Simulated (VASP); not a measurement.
# GdZn (Pm-3m) in VASP: a series of runs, part 2 of 2

VASP 6.6.1. The steps go on from the part before.

## 5. Single point, LDA, collinear spin, ferromagnetic start (22.73 Å³/atom)

This run uses another cell than the first one, of 22.73 Å³/atom.

The input, INCAR:

```
PREC = Accurate
ENCUT = 520
EDIFF = 1E-6
ISMEAR = -1
SIGMA = 0.05
LREAL = False
LASPH = True
NELM = 150
ALGO = Normal
ISIF = 2
LWAVE = False
LCHARG = False
ISPIN = 2
MAGMOM = 7 0
LORBIT = 11
LMAXMIX = 6
GGA = CA
NBANDS = 26
```

The input, KPOINTS:

```
regular mesh
0
Gamma
  11 11 11
```

The input, POSCAR:

```
GdZn
1.0
    3.5691021140      0.0000000000      0.0000000000
    0.0000000000      3.5691021140      0.0000000000
    0.0000000000      0.0000000000      3.5691021140
Gd Zn
1 1
Direct
    0.0000000000      0.0000000000      0.0000000000
    0.5000000000      0.5000000000      0.5000000000
```

Potentials or basis: VASP PAW PBE potentials, release 64 (Gd, Zn).

The run is started by

```
$ cat potpaw_PBE.64/Gd/POTCAR potpaw_PBE.64/Zn/POTCAR > POTCAR
$ mpirun -np 1 vasp_std > vasp.out
```

OUTCAR:

```text
PREC = Accurate
   ENCUT = 520
   EDIFF = 1E-6
   ISMEAR = -1
   LREAL = False
   LASPH = True
   NELM = 150
   ISIF = 2
   ISPIN = 2
   LORBIT = 11
   GGA = CA

 ion  position               nearest neighbor table
   1  0.000  0.000  0.000-   2 3.09   2 3.09   2 3.09   2 3.09   2 3.09   2 3.09   2 3.09   2 3.09

   2  0.500  0.500  0.500-   1 3.09   1 3.09   1 3.09   1 3.09   1 3.09   1 3.09   1 3.09   1 3.09

  LATTYP: Found a simple cubic cell.
 ALAT       =     3.5691021140

  Lattice vectors:

 A1 = (   3.5691021140,   0.0000000000,   0.0000000000)
 A2 = (   0.0000000000,   3.5691021140,   0.0000000000)
 A3 = (   0.0000000000,   0.0000000000,   3.5691021140)

Analysis of symmetry for initial positions (statically):
=====================================================================
 Subroutine PRICEL returns:
 Original cell was already a primitive cell.

 Routine SETGRP: Setting up the symmetry group for a
 simple cubic supercell.
[... 885 lines left out ...]

 [... further k-points ...]

 spin component 2

 k-point     1 :       0.0000    0.0000    0.0000
  band No.  band energies     occupation
      1     -38.9472      1.00000
      2     -17.0724      1.00000
      3     -17.0724      1.00000
      4     -17.0724      1.00000
      5      -4.3885      1.00000
      6      -4.3885      1.00000
[... 685 lines left out ...]
     25      11.5424      0.00000
     26      13.1004      0.00000

 [... further k-points ...]
[... 5 lines left out ...]
  --------------------------------------------------------------------------------------
  -------------------------------------------------------------------------------------
  Total       -1.0801496     -1.0801496     -1.0801496      0.0000000     -0.0000000     -0.0000000
  in kB      -38.0642746    -38.0642746    -38.0642746      0.0000000     -0.0000000     -0.0000000
  external PRESSURE =     -38.0642746 kB  Pullay stress =       0.0000000 kB

 VOLUME and BASIS-vectors are now :
 -----------------------------------------------------------------------------
  energy-cutoff  :      520.00
  volume of cell :       45.46
      direct lattice vectors                 reciprocal lattice vectors
     3.569102114  0.000000000  0.000000000     0.280182513  0.000000000  0.000000000
     0.000000000  3.569102114  0.000000000     0.000000000  0.280182513  0.000000000
     0.000000000  0.000000000  3.569102114     0.000000000  0.000000000  0.280182513

 POSITION                                       TOTAL-FORCE (eV/Angst)
 -----------------------------------------------------------------------------------
      0.00000      0.00000      0.00000         0.000000      0.000000      0.000000
      1.78455      1.78455      1.78455         0.000000      0.000000      0.000000
 -----------------------------------------------------------------------------------
    total drift:                                0.000000      0.000000      0.000000

  FREE ENERGIE OF THE ION-ELECTRON SYSTEM (eV)
  ---------------------------------------------------
  free  energy   TOTEN  =       -14.2479601304 eV

  energy  without entropy=      -14.2280487493  energy(sigma->0) =      -14.23800444

 total charge

# of ion       s       p       d       f       tot
--------------------------------------------------
    1        2.049   5.555   0.559   7.044  15.207
    2        0.708   0.414   9.695   0.000  10.818
--------------------------------------------------
tot          2.757   5.969  10.254   7.044  26.024

 magnetization (x)

# of ion       s       p       d       f       tot
--------------------------------------------------
    1        0.003  -0.047   0.171   6.735   6.863
    2       -0.019   0.018   0.011   0.000   0.010
--------------------------------------------------
tot         -0.016  -0.028   0.182   6.735   6.873
```

It took 7.1 min on 1 thread of AMD EPYC 7R13, shared host; peak memory 0.21 GiB.

What came out:

```
Free energy                                           : -14.2480 eV
Pressure                                              : -3.8 GPa
Net moment                                            : 7.31 μB per cell
Site moments                                          : Gd +6.86; Zn +0.01 μB
Valence electrons inside the program's atomic spheres : Gd 15.21; Zn 10.82
```

Caveat: the cell stands under tension; the PAW data sets were made with another functional, which shifts forces and pressure a little; spin-orbit coupling is left out, which moves the levels of the heavy elements; semilocal functionals describe open f shells poorly, which spoils levels, moments and volumes. The state reached can hang on the start; a lower one may exist.

## 6. Single point, LDA, collinear spin, ferromagnetic start (22.73 Å³/atom)

This run uses another cell than the first one, of 22.73 Å³/atom.

The input, INCAR:

```
SYSTEM = GdZn
PREC     = Accurate       ! precision mode
ENCUT    = 520            ! plane-wave cutoff, eV
EDIFF    = 1E-6           ! SCF threshold, eV
ISMEAR   = -1             ! smearing method
SIGMA    = 0.05           ! smearing width, eV
LREAL    = .False.        ! projectors in reciprocal space
LASPH    = .True.         ! aspherical terms in the spheres
NELM     = 150            ! most SCF steps
ALGO     = Normal         ! electronic algorithm
ISIF     = 2              ! what is computed and relaxed
LWAVE    = .False.        ! write WAVECAR
LCHARG   = .False.        ! write CHGCAR
ISPIN    = 2              ! spin polarisation
MAGMOM   = 7 0            ! initial moments
LORBIT   = 11             ! projections on sites
LMAXMIX  = 6              ! l up to which the mixer works
GGA      = CA             ! functional
NBANDS   = 26             ! bands
```

The input, KPOINTS:

```
Automatic mesh
0
Gamma
  11 11 11
  0 0 0
```

POSCAR is that of step 5.

Potentials or basis: VASP PAW PBE potentials, release 64 (Gd, Zn).

The run is started by

```
$ cat potpaw_PBE.64/Gd/POTCAR potpaw_PBE.64/Zn/POTCAR > POTCAR
$ mpirun -np 1 vasp_std > vasp.out
```

Run time: 5.2 min. Hardware: 1 thread of AMD EPYC 7R13, shared host; peak memory 0.21 GiB.

It converged, with:

```
Free energy                                           : -14.2480 eV
Pressure                                              : -3.8 GPa
Net moment                                            : 7.31 μB per cell
Site moments                                          : Gd +6.86; Zn +0.01 μB
Valence electrons inside the program's atomic spheres : Gd 15.21; Zn 10.82
```

Levels at points of the mesh, in eV from the Fermi level:
Spin up:
```
           k point  band 15  band 16  band 17  band 18  band 19  band 20  band 21  band 22  band 23  band 24
(0.00, 0.00, 0.00)    -4.28    -4.28    -4.24    -0.42    -0.42     4.41     4.41     4.41     4.94     4.94
```
Spin down:
```csv
k point,band 7,band 8,band 9,band 10,band 11,band 12,band 13,band 14,band 15,band 16
"(0.00, 0.00, 0.00)",-7.02,-7.02,-7.02,-6.86,0.35,0.35,0.48,0.48,0.48,0.49
```

Caveat: the cell stands under tension; the PAW data sets were made with another functional, which shifts forces and pressure a little; spin-orbit coupling is left out, which moves the levels of the heavy elements; semilocal functionals describe open f shells poorly, which spoils levels, moments and volumes. The state reached can hang on the start; a lower one may exist.

## 7. The runs side by side

```csv
cell,gap on the mesh (eV),pressure (GPa),moment (μB)
"a = 3.359 Å, 2 atoms",none,9.9,7.31
"a = 3.441 Å, 2 atoms",none,3.2,7.32
"a = 3.519 Å, 2 atoms",none,-1.4,7.32
"a = 3.569 Å, 2 atoms",none,-3.8,7.31
```

Alike in all rows: task single point; level LDA; potentials or basis VASP PAW PBE potentials, release 64 (Gd, Zn); spin collinear, ferromagnetic start; k mesh 11 × 11 × 11; cutoff (eV) 520; smearing fermi-dirac 0.05 eV.

Caveats: the PAW data sets were made with another functional, which shifts forces and pressure a little; spin-orbit coupling is left out, which moves the levels of the heavy elements; semilocal functionals describe open f shells poorly, which spoils levels, moments and volumes; the cell stands under pressure (at least some runs); the cell stands under tension (at least some runs).

Absolute energies hang on the potentials; compare differences alone.
